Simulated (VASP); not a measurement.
# HoSb (Fm-3m) in VASP: notebook, part 2 of 2

VASP 6.6.1.

## (3) Single point, PBEsol, collinear spin, ferromagnetic start

This run uses another cell than the first one, of 30.95 Å³/atom.

Contents of INCAR:

```
  ALGO = Normal
  EDIFF = 1E-7
  ENCUT = 520
  GGA = PS
  ISIF = 2
  ISMEAR = -1
  ISPIN = 2
  LASPH = True
  LCHARG = False
  LMAXMIX = 6
  LORBIT = 11
  LREAL = False
  LWAVE = False
  MAGMOM = 4 0
  NBANDS = 24
  NELM = 150
  PREC = Accurate
  SIGMA = 0.1
```

Contents of KPOINTS:

```
k-points
0
Gamma
  10 10 10
```

Contents of POSCAR:

```
HoSb
1.0
    0.0000000000      3.1397854092      3.1397854092
    3.1397854092      0.0000000000      3.1397854092
    3.1397854092      3.1397854092      0.0000000000
Ho Sb
1 1
Direct
    0.0000000000      0.0000000000      0.0000000000
    0.5000000000      0.5000000000      0.5000000000
```

Potentials or basis: VASP PAW PBE potentials, release 64 (Ho, Sb).

Launch:

```sh
cat potpaw_PBE.64/Ho/POTCAR potpaw_PBE.64/Sb/POTCAR > POTCAR
mpirun -np 1 vasp_std > vasp.out
```

OUTCAR:

```text
EDIFF = 1E-7
   ENCUT = 520
   GGA = PS
   ISIF = 2
   ISMEAR = -1
   ISPIN = 2
   LASPH = True
   LORBIT = 11
   LREAL = False
   NELM = 150
   PREC = Accurate

 ion  position               nearest neighbor table
   1  0.000  0.000  0.000-   2 3.14   2 3.14   2 3.14   2 3.14   2 3.14   2 3.14
   2  0.500  0.500  0.500-   1 3.14   1 3.14   1 3.14   1 3.14   1 3.14   1 3.14

  LATTYP: Found a face centered cubic cell.
 ALAT       =     6.2795708184

  Lattice vectors:

 A1 = (   0.0000000000,   3.1397854092,   3.1397854092)
 A2 = (   3.1397854092,   0.0000000000,   3.1397854092)
 A3 = (   3.1397854092,   3.1397854092,   0.0000000000)

Analysis of symmetry for initial positions (statically):
=====================================================================
 Subroutine PRICEL returns:
 Original cell was already a primitive cell.

 Routine SETGRP: Setting up the symmetry group for a
 face centered cubic supercell.

 Subroutine GETGRP returns: Found 48 space group operations
 (whereof 48 operations were pure point group operations)
 out of a pool of 48 trial point group operations.

The static configuration has the point symmetry O_h .

Analysis of symmetry for dynamics (positions and initial velocities):
=====================================================================
 Subroutine PRICEL returns:
 Original cell was already a primitive cell.

 Routine SETGRP: Setting up the symmetry group for a
 face centered cubic supercell.

 Subroutine GETGRP returns: Found 48 space group operations
 (whereof 48 operations were pure point group operations)
 out of a pool of 48 trial point group operations.

The dynamic configuration has the point symmetry O_h .

Analysis of structural, dynamic, and magnetic symmetry:
=====================================================================
 Subroutine PRICEL returns:
 Original cell was already a primitive cell.

[... 150 lines left out ...]
  ---------------------------------------------------
  free energy    TOTEN  =       -13.37593459 eV

  energy without entropy =      -13.25281943  energy(sigma->0) =      -13.31437701

 E-fermi :   3.7202     XC(G=0):  -9.8878

 val. band max:        3.7055620587   @ k =   0.2000   0.0000   0.0000
 cond. band min:       3.7253074882   @ k =   0.3000   0.3000   0.0000
 fundamental gap:      0.0197454295
 Fermi energy:         3.7202016506

 spin component 1

 k-point     1 :       0.0000    0.0000    0.0000
  band No.  band energies     occupation
      1     -44.4171      1.00000
      2     -19.2856      1.00000
      3     -19.2856      1.00000
      4     -19.2856      1.00000
      5      -5.5778      1.00000
      6       0.4668      1.00000
[... 637 lines left out ...]
     23      13.4824      0.00000
     24      14.2001      0.00000

 [... further k-points ...]

 spin component 2

 k-point     1 :       0.0000    0.0000    0.0000
  band No.  band energies     occupation
      1     -42.8037      1.00000
      2     -18.1385      1.00000
      3     -18.1384      1.00000
      4     -18.1384      1.00000
      5      -5.5451      1.00000
      6       3.2719      0.98883
[... 637 lines left out ...]
     23      13.6098      0.00000
     24      14.4854      0.00000

 [... further k-points ...]

------------------------ aborting loop because EDIFF is reached ----------------------------------------

  FORCE on cell =-STRESS in cart. coord.  units (eV):
  Direction    XX          YY          ZZ          XY          YZ          ZX
  --------------------------------------------------------------------------------------
  -------------------------------------------------------------------------------------
  Total       -1.1795133     -1.1795133     -1.1795133      0.0000000     -0.0000000      0.0000000
  in kB      -30.5269591    -30.5269591    -30.5269591      0.0000000     -0.0000000      0.0000000
  external PRESSURE =     -30.5269591 kB  Pullay stress =       0.0000000 kB

 VOLUME and BASIS-vectors are now :
 -----------------------------------------------------------------------------
  energy-cutoff  :      520.00
  volume of cell :       61.91
      direct lattice vectors                 reciprocal lattice vectors
     0.000000000  3.139785409  3.139785409    -0.159246552  0.159246552  0.159246552
     3.139785409  0.000000000  3.139785409     0.159246552 -0.159246552  0.159246552
     3.139785409  3.139785409  0.000000000     0.159246552  0.159246552 -0.159246552

 POSITION                                       TOTAL-FORCE (eV/Angst)
 -----------------------------------------------------------------------------------
      0.00000      0.00000      0.00000        -0.000000      0.000000     -0.000000
      3.13979      3.13979      3.13979         0.000000     -0.000000      0.000000
 -----------------------------------------------------------------------------------
    total drift:                               -0.000000     -0.000000      0.000000

  FREE ENERGIE OF THE ION-ELECTRON SYSTEM (eV)
  ---------------------------------------------------
  free  energy   TOTEN  =       -13.3759345916 eV

  energy  without entropy=      -13.2528194334  energy(sigma->0) =      -13.31437701

 total charge

# of ion       s       p       d       f       tot
--------------------------------------------------
    1        2.059   5.725   0.413  10.241  18.438
    2        1.126   1.403   0.010   0.000   2.539
--------------------------------------------------
tot          3.184   7.127   0.423  10.241  20.976

 magnetization (x)

# of ion       s       p       d       f       tot
--------------------------------------------------
    1        0.003  -0.027   0.032   3.595   3.603
    2       -0.002  -0.009   0.001   0.000  -0.010
--------------------------------------------------
tot          0.001  -0.036   0.033   3.595   3.593
```

OSZICAR:

```text
N       E                     dE             d eps       ncg     rms          rms(c)
DAV:   1     0.141933624537E+03    0.14193E+03   -0.92416E+03  6520   0.505E+03
DAV:   2     0.781438563914E+01   -0.13412E+03   -0.12481E+03  6448   0.503E+02
DAV:   3    -0.105214804143E+02   -0.18336E+02   -0.17941E+02  6096   0.949E+01
[... 26 lines left out ...]
DAV:  30    -0.133759324830E+02    0.31386E-05   -0.65023E-06  7096   0.496E-02    0.627E-02
DAV:  31    -0.133759350194E+02   -0.25364E-05   -0.11150E-06  7608   0.408E-02    0.118E-02
DAV:  32    -0.133759346077E+02    0.41167E-06   -0.86329E-07  6576   0.375E-02    0.308E-02
DAV:  33    -0.133759347560E+02   -0.14832E-06   -0.39669E-07  6384   0.164E-02    0.465E-03
DAV:  34    -0.133759346510E+02    0.10500E-06   -0.64274E-08  2992   0.698E-03    0.259E-03
DAV:  35    -0.133759345916E+02    0.59463E-07   -0.49555E-08  2880   0.292E-03
   1 F= -.13375935E+02 E0= -.13314377E+02  d E =-.123115E+00  mag=     3.6891
```

stdout:

```text
POSCAR found type information on POSCAR HoSb
 POSCAR found :  2 types and       2 ions
 scaLAPACK will be used
 -----------------------------------------------------------------------------
|                                                                             |
|                                                                             |
|     You enforced a specific xc type in the INCAR file but a different       |
|     I HOPE YOU KNOW WHAT YOU ARE DOING!                                     |
|                                                                             |
 -----------------------------------------------------------------------------

 LDA part: xc-table for (Slater+PW92), standard interpolation
 POSCAR, INCAR and KPOINTS ok, starting setup
 FFT: planning ... GRIDC
 FFT: planning ... GRID_SOFT
 FFT: planning ... GRID
 WAVECAR not read
 entering main loop
```

It took 4.8 min on 1 thread of AMD EPYC 9R45 (Zen 5), shared host; peak memory 0.3 GiB.

Results:

```yaml
Free_energy: -13.3759 eV
Pressure: -3.1 GPa
Net_moment: 3.69 μB per cell
Site_moments: Ho +3.60; Sb -0.01 μB
Valence_electrons_inside_the_program's_atomic_spheres: Ho 18.44; Sb 2.54
```

Levels at points of the mesh, in eV from the Fermi level:
Spin up:
| k point | band 13 | band 14 | band 15 | band 16 | band 17 | band 18 |
| --- | --- | --- | --- | --- | --- | --- |
| (0.00, 0.00, 0.00) | 1.32 | 1.32 | 1.32 | 1.98 | 1.98 | 1.98 |
| (0.50, 0.00, 0.00) | -2.37 | -1.10 | -1.10 | 3.89 | 3.96 | 3.97 |
| (0.50, 0.50, 0.00) | -2.27 | -0.11 | -0.11 | 0.35 | 2.84 | 3.55 |
Spin down:
```
           k point  band 8  band 9  band 10  band 11  band 12  band 13  band 14  band 15
(0.00, 0.00, 0.00)   -0.45   -0.13    -0.13    -0.13     0.55     1.67     1.67     1.67
(0.50, 0.00, 0.00)   -1.00   -0.50    -0.50    -0.45     0.19     0.23     0.23     0.60
(0.50, 0.50, 0.00)   -0.74   -0.49    -0.11    -0.11     0.21     0.52     0.52     0.53
```

Caveat: the magnetic or orbital state may not be the lowest; the PAW data sets were made with another functional, which shifts forces and pressure a little; spin-orbit coupling is left out, which moves the levels of the heavy elements; without U or exact exchange the f levels are misplaced, which can shift volumes. The state reached can hang on the start; a lower one may exist.

## (4) Single point, PBEsol, collinear spin, ferromagnetic start

This run uses another cell than the first one, of 31.67 Å³/atom.

Contents of INCAR:

```
SYSTEM = HoSb
PREC = Accurate
ENCUT = 520
EDIFF = 1E-7
ISMEAR = -1
SIGMA = 0.1
LREAL = .False.
LASPH = .True.
NELM = 150
ALGO = Normal
ISIF = 2
LWAVE = .False.
LCHARG = .False.
ISPIN = 2
MAGMOM = 4 0
LORBIT = 11
LMAXMIX = 6
GGA = PS
NBANDS = 24
```

Contents of KPOINTS:

```
Automatic mesh
0
Gamma
  10 10 10
  0 0 0
```

Contents of POSCAR:

```
HoSb
1.0
    0.0000000000      3.1639385539      3.1639385539
    3.1639385539      0.0000000000      3.1639385539
    3.1639385539      3.1639385539      0.0000000000
Ho Sb
1 1
Direct
    0.0000000000      0.0000000000      0.0000000000
    0.5000000000      0.5000000000      0.5000000000
```

Potentials or basis: VASP PAW PBE potentials, release 64 (Ho, Sb).

Launch:

```sh
cat potpaw_PBE.64/Ho/POTCAR potpaw_PBE.64/Sb/POTCAR > POTCAR
mpirun -np 1 vasp_std > vasp.out
```

OUTCAR:

```text
SYSTEM = HoSb
   PREC = Accurate
   ENCUT = 520
   EDIFF = 1E-7
   ISMEAR = -1
   LREAL = .False.
   LASPH = .True.
   NELM = 150
   ISIF = 2
   ISPIN = 2
   LORBIT = 11
   GGA = PS

 ion  position               nearest neighbor table
   1  0.000  0.000  0.000-   2 3.16   2 3.16   2 3.16   2 3.16   2 3.16   2 3.16
   2  0.500  0.500  0.500-   1 3.16   1 3.16   1 3.16   1 3.16   1 3.16   1 3.16

  LATTYP: Found a face centered cubic cell.
[... 1515 lines left out ...]
  external PRESSURE =     -39.3888764 kB  Pullay stress =       0.0000000 kB

 VOLUME and BASIS-vectors are now :
 -----------------------------------------------------------------------------
  energy-cutoff  :      520.00
  volume of cell :       63.35
      direct lattice vectors                 reciprocal lattice vectors
     0.000000000  3.163938554  3.163938554    -0.158030882  0.158030882  0.158030882
     3.163938554  0.000000000  3.163938554     0.158030882 -0.158030882  0.158030882
     3.163938554  3.163938554  0.000000000     0.158030882  0.158030882 -0.158030882

 POSITION                                       TOTAL-FORCE (eV/Angst)
 -----------------------------------------------------------------------------------
      0.00000      0.00000      0.00000         0.000000     -0.000000      0.000000
      3.16394      3.16394      3.16394        -0.000000      0.000000     -0.000000
 -----------------------------------------------------------------------------------
    total drift:                               -0.000000     -0.000000      0.000000

  FREE ENERGIE OF THE ION-ELECTRON SYSTEM (eV)
  ---------------------------------------------------
  free  energy   TOTEN  =       -13.3446538046 eV

  energy  without entropy=      -13.2198162159  energy(sigma->0) =      -13.28223501

 total charge

# of ion       s       p       d       f       tot
--------------------------------------------------
    1        2.058   5.723   0.399  10.248  18.428
    2        1.126   1.392   0.009   0.000   2.527
--------------------------------------------------
tot          3.184   7.115   0.408  10.248  20.955

 magnetization (x)

# of ion       s       p       d       f       tot
--------------------------------------------------
    1        0.003  -0.027   0.031   3.589   3.596
    2       -0.002  -0.009   0.001   0.000  -0.010
--------------------------------------------------
tot          0.001  -0.036   0.032   3.589   3.586
```

OSZICAR:

```text
N       E                     dE             d eps       ncg     rms          rms(c)
DAV:   1     0.142578211953E+03    0.14258E+03   -0.92055E+03  6560   0.504E+03
DAV:   2     0.769079717947E+01   -0.13489E+03   -0.12529E+03  6424   0.514E+02
[... 28 lines left out ...]
DAV:  31    -0.133446534851E+02    0.13065E-05   -0.40788E-05  7368   0.776E-02    0.248E-01
DAV:  32    -0.133446459449E+02    0.75402E-05   -0.85017E-06  8144   0.657E-02    0.139E-01
DAV:  33    -0.133446531316E+02   -0.71867E-05   -0.19301E-06  7616   0.294E-02    0.864E-02
DAV:  34    -0.133446544695E+02   -0.13379E-05   -0.96176E-07  5760   0.195E-02    0.775E-02
DAV:  35    -0.133446537384E+02    0.73112E-06   -0.87145E-07  6280   0.286E-02    0.209E-02
DAV:  36    -0.133446538046E+02   -0.66265E-07   -0.66092E-08  3320   0.516E-03
   1 F= -.13344654E+02 E0= -.13282235E+02  d E =-.124838E+00  mag=     3.6818
```

stdout:

```text
POSCAR found type information on POSCAR HoSb
 POSCAR found :  2 types and       2 ions
 scaLAPACK will be used
 -----------------------------------------------------------------------------
|                                                                             |
|                                                                             |
|     You enforced a specific xc type in the INCAR file but a different       |
|     I HOPE YOU KNOW WHAT YOU ARE DOING!                                     |
|                                                                             |
 -----------------------------------------------------------------------------

 LDA part: xc-table for (Slater+PW92), standard interpolation
 POSCAR, INCAR and KPOINTS ok, starting setup
 FFT: planning ... GRIDC
 FFT: planning ... GRID_SOFT
 FFT: planning ... GRID
 WAVECAR not read
 entering main loop
```

Wall time 4.9 min (1 thread of AMD EPYC 9R45 (Zen 5), shared host); peak memory 0.31 GiB.

Results:

- Free energy: -13.3447 eV
- Pressure: -3.9 GPa
- Net moment: 3.68 μB per cell
- Site moments: Ho +3.60; Sb -0.01 μB
- Valence electrons inside the program's atomic spheres: Ho 18.43; Sb 2.53

Levels at points of the mesh, in eV from the Fermi level:
Spin up:
```tsv
k point	band 11	band 12	band 13	band 14	band 15	band 16	band 17	band 18	band 19	band 20
(0.00, 0.00, 0.00)	-2.37	-2.37	1.28	1.28	1.28	2.00	2.00	2.00	2.64	2.64
(0.50, 0.00, 0.00)	-2.40	-2.40	-2.37	-1.05	-1.05	3.84	3.92	3.94	3.94	6.54
(0.50, 0.50, 0.00)	-2.42	-2.40	-2.23	-0.12	-0.12	0.41	2.75	3.52	4.67	4.67
```
Spin down:
```csv
k point,band 9,band 10,band 11,band 12,band 13,band 14
"(0.00, 0.00, 0.00)",-0.12,-0.12,-0.12,0.55,1.62,1.62
"(0.50, 0.00, 0.00)",-0.50,-0.50,-0.45,0.19,0.22,0.22
"(0.50, 0.50, 0.00)",-0.49,-0.12,-0.12,0.21,0.50,0.50
```

Caveat: the magnetic or orbital state may not be the lowest; the PAW data sets were made with another functional, which shifts forces and pressure a little; spin-orbit coupling is left out, which moves the levels of the heavy elements; without U or exact exchange the f levels are misplaced, which can shift volumes. The state reached can hang on the start; a lower one may exist.

## (5) The runs side by side

| cell | gap on the mesh (eV) | pressure (GPa) | moment (μB) |
| --- | --- | --- | --- |
| a = 4.406 Å, angles 60.0°, 2 atoms | none | -2.0 | 3.70 |
| a = 4.440 Å, angles 60.0°, 2 atoms | none | -3.1 | 3.69 |
| a = 4.474 Å, angles 60.0°, 2 atoms | none | -3.9 | 3.68 |

Alike in all rows: task single point; level PBEsol; potentials or basis VASP PAW PBE potentials, release 64 (Ho, Sb); spin collinear, ferromagnetic start; k mesh 10 × 10 × 10; cutoff (eV) 520; smearing fermi-dirac 0.1 eV.

Caveats: the magnetic or orbital state may not be the lowest; the PAW data sets were made with another functional, which shifts forces and pressure a little; spin-orbit coupling is left out, which moves the levels of the heavy elements; without U or exact exchange the f levels are misplaced, which can shift volumes.

Total energies depend on the potentials used, so only differences within one code and one set of settings carry meaning.
